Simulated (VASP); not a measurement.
**Lattice of CaF2 (Fluorite), functional by functional**

Aim: relax CaF2 (Fluorite) at several levels of theory and compare the cells. The starting structure is a measured crystal structure from the Crystallography Open Database.

Program: VASP 6.6.1. Level of theory: Kohn-Sham DFT with plane waves and PAW; PBEsol, LDA, PBE, PBEsol + D3(BJ), r2SCAN, r2SCAN + rVV10, optB86b-vdW and BLYP. Results are calculated unless marked as measured.

### 1. Starting point

The structure is cubic, space group Fm-3m (No. 225). The conventional cell has a = 5.462 Å, b = 5.462 Å, c = 5.462 Å, α = 90.00°, β = 90.00°, γ = 90.00°. Ca has 8 F at 2.37 Å nearest. Nearest to F lie 4 Ca at 2.37 Å. Farther neighbours and most contacts between anions are not listed.

Coordinates:

```cif
data_structure
_symmetry_space_group_name_H-M 'P 1'
_symmetry_Int_Tables_number 1
_cell_length_a 3.8622
_cell_length_b 3.8622
_cell_length_c 3.8622
_cell_angle_alpha 60.000
_cell_angle_beta 60.000
_cell_angle_gamma 60.000
_cell_volume 40.74
loop_
_atom_site_label
_atom_site_type_symbol
_atom_site_fract_x
_atom_site_fract_y
_atom_site_fract_z
_atom_site_occupancy
Ca1 Ca 0.00000 0.00000 0.00000 1
F2 F 0.75000 0.75000 0.75000 1
F3 F 0.25000 0.25000 0.25000 1
```

### 2. Relaxation with PBEsol

PBEsol restores the gradient expansion of exchange and is tuned for the cells of solids.

Contents of INCAR:

```
SYSTEM = CaF2
PREC = Accurate
ENCUT = 520
EDIFF = 1E-06
NELM = 100
ISMEAR = 0
SIGMA = 0.03
LREAL = .FALSE.
ALGO = Normal
GGA = PS
NBANDS = 18
LORBIT = 11
LWAVE = .FALSE.
LCHARG = .FALSE.
KPAR = 2
IBRION = 2
NSW = 50
ISIF = 3
EDIFFG = -0.01
```

Contents of POSCAR:

```
CaF2
1.0
    0.0000000000      2.7310000000      2.7310000000
    2.7310000000      0.0000000000      2.7310000000
    2.7310000000      2.7310000000      0.0000000000
Ca F
1 2
Direct
    0.0000000000      0.0000000000      0.0000000000
    0.7500000000      0.7500000000      0.7500000000
    0.2500000000      0.2500000000      0.2500000000
```

Contents of KPOINTS:

```
Automatic mesh
0
Gamma
8 8 8
0 0 0
```

Potentials, in the order of the species: Ca_sv and F (PBE family, release 64).

On the command line:

```
mpirun -np 2 vasp_std
```

Output:

```text
[banner, memory and clock lines left out]
running    2 mpi-ranks, on    1 nodes
 distrk:  each k-point on    1 cores,    2 groups
 distr:  one band on    1 cores,    1 groups

 POSCAR found type information on POSCAR CaF
 POSCAR found :  2 types and       3 ions
|                                                                             |
|               ----> ADVICE to this user running VASP <----                  |
|                                                                             |
|     You enforced a specific xc type in the INCAR file but a different       |
|     [... a line on the potential file left out ...]
|     I HOPE YOU KNOW WHAT YOU ARE DOING!                                     |
|                                                                             |

 LDA part: xc-table for (Slater+PW92), standard interpolation
 POSCAR, INCAR and KPOINTS ok, starting setup
 FFT: planning ... GRIDC
 FFT: planning ... GRID_SOFT
 FFT: planning ... GRID
 WAVECAR not read
 entering main loop
       N       E                     dE             d eps       ncg     rms          rms(c)
DAV:   1     0.217005216166E+03    0.21701E+03   -0.13726E+04  1044   0.135E+03
DAV:   2    -0.784293710417E+01   -0.22485E+03   -0.21930E+03  1282   0.359E+02
DAV:   3    -0.186190299504E+02   -0.10776E+02   -0.10733E+02  1158   0.843E+01
DAV:   4    -0.189804703181E+02   -0.36144E+00   -0.36119E+00  1690   0.123E+01
DAV:   5    -0.189839299002E+02   -0.34596E-02   -0.34594E-02  1186   0.127E+00    0.739E+00
DAV:   6    -0.178962329019E+02    0.10877E+01   -0.48915E+00  1092   0.154E+01    0.306E+00
DAV:   7    -0.178847560046E+02    0.11477E-01   -0.13346E-01  1250   0.345E+00    0.166E+00
DAV:   8    -0.178942192240E+02   -0.94632E-02   -0.32326E-02  1296   0.203E+00    0.177E-01
DAV:   9    -0.178974588510E+02   -0.32396E-02   -0.75464E-03  1324   0.603E-01    0.140E-01
DAV:  10    -0.178981279553E+02   -0.66910E-03   -0.15033E-03  1120   0.323E-01    0.163E-02
DAV:  11    -0.178981366763E+02   -0.87210E-05   -0.45447E-05  1444   0.570E-02    0.666E-03
DAV:  12    -0.178981432218E+02   -0.65455E-05   -0.13909E-05  1188   0.255E-02    0.409E-03
DAV:  13    -0.178981429655E+02    0.25632E-06   -0.23030E-06  1182   0.117E-02
   1 F= -.17898143E+02 E0= -.17898143E+02  d E =-.178981E+02
 curvature:   0.00 expect dE= 0.000E+00 dE for cont linesearch  0.000E+00
 trial: gam= 0.00000 g(F)=  0.360E-47 g(S)=  0.796E-02 ort = 0.000E+00 (trialstep = 0.100E+01)
 search vector abs. value=  0.796E-02
 bond charge predicted
       N       E                     dE             d eps       ncg     rms          rms(c)
DAV:   1    -0.179890093904E+02   -0.90866E-01   -0.19296E+00  1204   0.131E+01    0.227E+00
DAV:   2    -0.179105529489E+02    0.78456E-01   -0.34709E-01  1104   0.455E+00    0.581E-01
DAV:   3    -0.179029012886E+02    0.76517E-02   -0.14916E-02  1502   0.141E+00    0.241E-01
DAV:   4    -0.179018539927E+02    0.10473E-02   -0.79616E-03  1600   0.659E-01    0.829E-02
DAV:   5    -0.179018737391E+02   -0.19746E-04   -0.11270E-04  1164   0.100E-01    0.808E-02
DAV:   6    -0.179020964166E+02   -0.22268E-03   -0.28225E-04  1756   0.929E-02    0.412E-02
DAV:   7    -0.179021216469E+02   -0.25230E-04   -0.53587E-05  1400   0.832E-02    0.166E-02
DAV:   8    -0.179021220432E+02   -0.39636E-06   -0.85764E-06  1412   0.277E-02
   2 F= -.17902122E+02 E0= -.17902122E+02  d E =-.397908E-02
 trial-energy change:   -0.003979  1 .order   -0.003732   -0.007959    0.000494
 step:   0.9499(harm=  0.9415)  dis= 0.00000  next Energy=   -17.902134 (dE=-0.399E-02)
 reached required accuracy - stopping structural energy minimisation
```

Elapsed: 35 s, on 2 MPI ranks of AMD EPYC 7R43, shared host; peak memory 0.29 GiB.

The logs omit lines about the potential files and the build; timing stands in the text.

Parts of OUTCAR (step 2):

```text
ion  position               nearest neighbor table
   1  0.000  0.000  0.000-   2 2.37   2 2.37   2 2.37   2 2.37   3 2.37   3 2.37   3 2.37   3 2.37

  LATTYP: Found a face centered cubic cell.
 ALAT       =     5.4620000000

 Subroutine GETGRP returns: Found 48 space group operations
 (whereof 48 operations were pure point group operations)

The static configuration has the point symmetry O_h .

 Found     29 irreducible k-points:

   k-points           NKPTS =     29   k-points in BZ     NKDIM =     29   number of bands    NBANDS=     18

   dimension x,y,z NGX =    30 NGY =   30 NGZ =   30
   dimension x,y,z NGXF=    60 NGYF=   60 NGZF=   60

   ENCUT  =  520.0 eV  38.22 Ry    6.18 a.u.   7.18  7.18  7.18*2*pi/ulx,y,z

   NELECT =      24.0000    total number of electrons

 k-points in reciprocal lattice and weights: Automatic mesh
   0.00000000  0.00000000  0.00000000       0.002
   0.12500000  0.00000000  0.00000000       0.016
   0.25000000  0.00000000  0.00000000       0.016
   0.37500000  0.00000000  0.00000000       0.016
   0.50000000  0.00000000  0.00000000       0.008
   0.12500000  0.12500000  0.00000000       0.012
   0.25000000  0.12500000  0.00000000       0.047
   0.37500000  0.12500000  0.00000000       0.047
   0.50000000  0.12500000  0.00000000       0.047
[...]
-0.37500000  0.50000000  0.12500000       0.023
  -0.25000000  0.50000000  0.25000000       0.012

 average (electrostatic) potential at core
       1 -45.4434       2 -76.6859       3 -76.6859

 E-fermi :  -0.7217

 k-point     1 :       0.0000    0.0000    0.0000
  band No.  band energies     occupation
    ...
      8      -3.1860      2.00000
      9      -3.1860      2.00000
     10      -1.2390      2.00000
     11      -1.2390      2.00000
     12      -1.2390      2.00000
     13       6.2284      0.00000
     14       8.2154      0.00000
     15       8.2154      0.00000
     16      10.4015      0.00000
     17      10.4015      0.00000
    ...

 k-point     2 :       0.1250    0.0000    0.0000
  band No.  band energies     occupation
    ...
      8      -3.1121      2.00000
      9      -3.0494      2.00000
     10      -1.4293      2.00000
     11      -1.3138      2.00000
     12      -1.3138      2.00000
     13       6.6361      0.00000
     14       8.2514      0.00000
     15       8.2514      0.00000
     16      10.2439      0.00000
     17      10.3584      0.00000
    ...

 k-point     3 :       0.2500    0.0000    0.0000
  band No.  band energies     occupation
    ...
      8      -2.9187      2.00000
      9      -2.7262      2.00000
     10      -1.8264      2.00000
     11      -1.5033      2.00000
     12      -1.5033      2.00000
     13       7.5544      0.00000
     14       8.3366      0.00000
     15       8.3366      0.00000
     16       9.9865      0.00000
     17      10.2546      0.00000
    ...

  Total        0.0252295      0.0252295      0.0252295     -0.0000000      0.0000000     -0.0000000
  in kB        1.0119568      1.0119568      1.0119568     -0.0000000      0.0000000     -0.0000000
  external PRESSURE =       1.0119568 kB  Pullay stress =       0.0000000 kB

  energy-cutoff  :      520.00
  volume of cell :       39.94
      direct lattice vectors                 reciprocal lattice vectors
    -0.000000000  2.713161958  2.713161958    -0.184286824  0.184286824  0.184286824
     2.713161958 -0.000000000  2.713161958     0.184286824 -0.184286824  0.184286824
     2.713161958  2.713161958  0.000000000     0.184286824  0.184286824 -0.184286824

 POSITION                                       TOTAL-FORCE (eV/Angst)
 -----------------------------------------------------------------------------------
     -0.00000      2.71316      2.71316        -0.000000     -0.000000     -0.000000
      4.06974      4.06974      4.06974         0.000000      0.000000      0.000000
      1.35658      1.35658      1.35658        -0.000000     -0.000000     -0.000000
 -----------------------------------------------------------------------------------
    total drift:                                0.000000      0.000000      0.000000

  FREE ENERGIE OF THE ION-ELECTRON SYSTEM (eV)
  ---------------------------------------------------
  free  energy   TOTEN  =       -17.9021220432 eV

  energy  without entropy=      -17.9021220432  energy(sigma->0) =      -17.90212204

 reached required accuracy - stopping structural energy minimisation

 total charge
# of ion       s       p       d       tot
------------------------------------------
    1        2.023   5.870   0.229   8.122
    2        1.730   4.378   0.000   6.109
    3        1.730   4.378   0.000   6.109
--------------------------------------------------
tot          5.483  14.627   0.229  20.339

[... 3 further parts left out ...]
```

CONTCAR:

```
CaF2
   1.00000000000000
    -0.0000000000000000    2.7131619580593012    2.7131619580593012
     2.7131619580593012   -0.0000000000000000    2.7131619580593012
     2.7131619580593012    2.7131619580593012    0.0000000000000000
  Ca              F
     1     2
Direct
     1.0000000000000000    0.0000000000000000    0.0000000000000000
     0.7500000000000000    0.7500000000000000    0.7500000000000000
     0.2500000000000000    0.2500000000000000    0.2500000000000000
```

The PAW data sets were made with PBE, which is usual practice but a small mismatch for other functionals. The run keeps the 48 symmetry operations of its start, so it cannot find a distortion of lower symmetry.

With PBEsol the relaxed cell holds 13.315 Å³ an atom, -1.95 % against the measured cell, with a = 5.426 Å.

### 3. Relaxation with LDA

LDA, the lowest rung, knows the local density alone. This run starts from the cell of an earlier relaxation, which isn't shown; the restart sets up the plane waves anew.

Edit INCAR of step 2 so:

```diff
@@ -9,3 +9,3 @@
 ALGO = Normal
-GGA = PS
+GGA = CA
 NBANDS = 18
```

Contents of POSCAR:

```
CaF2
1.0
    0.0000000000      2.6688892328      2.6688892328
    2.6688892328      0.0000000000      2.6688892328
    2.6688892328      2.6688892328      0.0000000000
Ca F
1 2
Direct
    0.0000000000      0.0000000000      0.0000000000
    0.7500000000      0.7500000000      0.7500000000
    0.2500000000      0.2500000000      0.2500000000
```

KPOINTS is that of step 2.

PAW data sets: Ca_sv and F (LDA family, release 64).

On the command line:

```
mpirun -np 2 vasp_std
```

Output:

```text
[banner, memory and clock lines left out]
running    2 mpi-ranks, on    1 nodes
[...]
LDA part: xc-table for (Slater(with rela. corr.)+CA(PZ))
 , standard interpolation
 POSCAR, INCAR and KPOINTS ok, starting setup
[...]
entering main loop
       N       E                     dE             d eps       ncg     rms          rms(c)
DAV:   1     0.213587599256E+03    0.21359E+03   -0.13876E+04  1044   0.137E+03
DAV:   2    -0.100876920806E+02   -0.22368E+03   -0.21844E+03  1308   0.368E+02
DAV:   3    -0.199001218618E+02   -0.98124E+01   -0.97850E+01  1112   0.823E+01
DAV:   4    -0.202834580692E+02   -0.38334E+00   -0.38292E+00  1736   0.123E+01
[...]
DAV:  10    -0.190073576711E+02   -0.14502E-03   -0.40022E-04  1178   0.169E-01    0.217E-02
DAV:  11    -0.190073637040E+02   -0.60329E-05   -0.24718E-05  1182   0.522E-02    0.977E-03
DAV:  12    -0.190073629392E+02    0.76475E-06   -0.93023E-06  1660   0.283E-02
   1 F= -.19007363E+02 E0= -.19007363E+02  d E =-.190074E+02
[...]
reached required accuracy - stopping structural energy minimisation
```

Wall time 18 s (2 MPI ranks); peak memory 0.23 GiB.

Parts of OUTCAR (step 3):

```text
  Total       -0.0163224     -0.0163224     -0.0163224      0.0000000      0.0000000     -0.0000000
  in kB       -0.6878169     -0.6878169     -0.6878169      0.0000000      0.0000000     -0.0000000
  external PRESSURE =      -0.6878169 kB  Pullay stress =       0.0000000 kB

 POSITION                                       TOTAL-FORCE (eV/Angst)
 -----------------------------------------------------------------------------------
      0.00000      0.00000      0.00000        -0.000000      0.000000     -0.000000
      4.00333      4.00333      4.00333        -0.000000     -0.000000      0.000000
      1.33444      1.33444      1.33444         0.000000      0.000000     -0.000000
 -----------------------------------------------------------------------------------
    total drift:                                0.000000      0.000000      0.000000

  FREE ENERGIE OF THE ION-ELECTRON SYSTEM (eV)
  ---------------------------------------------------
  free  energy   TOTEN  =       -19.0073629392 eV

  energy  without entropy=      -19.0073629392  energy(sigma->0) =      -19.00736294

[... 2 parts as in an earlier step ...]

[... 2 further parts left out ...]
[key lines of the parts left out:]
E-fermi :  -0.7343
```

With LDA the relaxed cell holds 12.674 Å³ an atom, -6.67 % against the measured cell, with a = 5.338 Å. That is -4.82 % from PBEsol.

### 4. Relaxation with PBE

PBE, the usual starting point, adds the gradient of the density.

Edit INCAR of step 3 so:

```diff
@@ -9,3 +9,3 @@
 ALGO = Normal
-GGA = CA
+GGA = PE
 NBANDS = 18
```

Contents of POSCAR:

```
CaF2
1.0
    0.0000000000      2.7310000000      2.7310000000
    2.7310000000      0.0000000000      2.7310000000
    2.7310000000      2.7310000000      0.0000000000
Ca F
1 2
Direct
    0.0000000000      0.0000000000      0.0000000000
    0.7500000000      0.7500000000      0.7500000000
    0.2500000000      0.2500000000      0.2500000000
```

KPOINTS is that of step 3.

Potentials, in the order of the species: Ca_sv and F (PBE family, release 64).

On the command line:

```
mpirun -np 2 vasp_std
```

Output:

```text
[banner, memory and clock lines left out]
running    2 mpi-ranks, on    1 nodes
[...]
LDA part: xc-table for (Slater+PW92), standard interpolation
 POSCAR, INCAR and KPOINTS ok, starting setup
[...]
entering main loop
       N       E                     dE             d eps       ncg     rms          rms(c)
DAV:   1     0.219023811080E+03    0.21902E+03   -0.13778E+04  1044   0.135E+03
DAV:   2    -0.742566937523E+01   -0.22645E+03   -0.22092E+03  1286   0.361E+02
DAV:   3    -0.182638188524E+02   -0.10838E+02   -0.10796E+02  1152   0.846E+01
DAV:   4    -0.186292260630E+02   -0.36541E+00   -0.36516E+00  1674   0.124E+01
[...]
DAV:  11    -0.173289421597E+02   -0.24109E-04   -0.60575E-05  1410   0.659E-02    0.115E-02
DAV:  12    -0.173289479323E+02   -0.57726E-05   -0.15519E-05  1300   0.370E-02    0.410E-03
DAV:  13    -0.173289477799E+02    0.15235E-06   -0.42568E-06  1316   0.172E-02
   1 F= -.17328948E+02 E0= -.17328948E+02  d E =-.173289E+02
[...]
DAV:   4    -0.173372146938E+02    0.28050E-02   -0.19353E-02  1598   0.103E+00    0.128E-01
[...]
DAV:   9    -0.173377575605E+02    0.13823E-05   -0.49295E-05  1188   0.549E-02    0.116E-02
DAV:  10    -0.173377562233E+02    0.13371E-05   -0.30218E-06  1194   0.153E-02    0.278E-03
DAV:  11    -0.173377558236E+02    0.39972E-06   -0.13653E-07   542   0.379E-03
   2 F= -.17337756E+02 E0= -.17337756E+02  d E =-.880804E-02
 trial-energy change:   -0.008808  1 .order   -0.009081   -0.020295    0.002134
 step:   0.8982(harm=  0.9049)  dis= 0.00000  next Energy=   -17.337865 (dE=-0.892E-02)
[...]
N       E                     dE             d eps       ncg     rms          rms(c)
DAV:   1    -0.173400734445E+02   -0.23172E-02   -0.49733E-02  1206   0.210E+00    0.364E-01
DAV:   2    -0.173380374836E+02    0.20360E-02   -0.91532E-03  1116   0.730E-01    0.925E-02
DAV:   3    -0.173378421388E+02    0.19534E-03   -0.37173E-04  1500   0.221E-01    0.386E-02
DAV:   4    -0.173378152646E+02    0.26874E-04   -0.19205E-04  1612   0.104E-01    0.128E-02
DAV:   5    -0.173378160417E+02   -0.77713E-06   -0.28415E-06  1148   0.159E-02
   3 F= -.17337816E+02 E0= -.17337816E+02  d E =-.886826E-02
[...]
reached required accuracy - stopping structural energy minimisation
```

Run time: 46 s. Hardware: 2 MPI ranks; peak memory 0.29 GiB; 89 s of CPU time.

OUTCAR, selected parts (step 4):

```text
  Total       -0.0042945     -0.0042945     -0.0042945     -0.0000000     -0.0000000      0.0000000
  in kB       -0.1642414     -0.1642414     -0.1642414     -0.0000000     -0.0000000      0.0000000
  external PRESSURE =      -0.1642414 kB  Pullay stress =       0.0000000 kB

 POSITION                                       TOTAL-FORCE (eV/Angst)
 -----------------------------------------------------------------------------------
      0.00000      0.00000      0.00000         0.000000     -0.000000      0.000000
      4.13488      4.13488      4.13488        -0.000000      0.000000      0.000000
      1.37829      1.37829      1.37829        -0.000000     -0.000000     -0.000000
 -----------------------------------------------------------------------------------
    total drift:                                0.000000     -0.000000      0.000000

  FREE ENERGIE OF THE ION-ELECTRON SYSTEM (eV)
  ---------------------------------------------------
  free  energy   TOTEN  =       -17.3378160417 eV

  energy  without entropy=      -17.3378160417  energy(sigma->0) =      -17.33781604

[... 2 parts as in an earlier step ...]

[... 2 further parts left out ...]
[key lines of the parts left out:]
E-fermi :  -0.9587
```

With PBE the relaxed cell holds 13.964 Å³ an atom, +2.84 % against the measured cell, with a = 5.513 Å. That is +4.88 % from PBEsol.

[end of part 1 of 2]

[Lines on the potential files, build, host, timing and source positions are cut from VASP's logs without a mark.]

[Logs are printed without paths, hosts, clocks, repeated set-up lines and the standing remarks that a program may print on its own settings, such as how far it seeks lower states.]

[Hosts, paths, dates, database ids (printed as entryN), source tags and the programs' standing remarks are cut or masked in the printed files.]
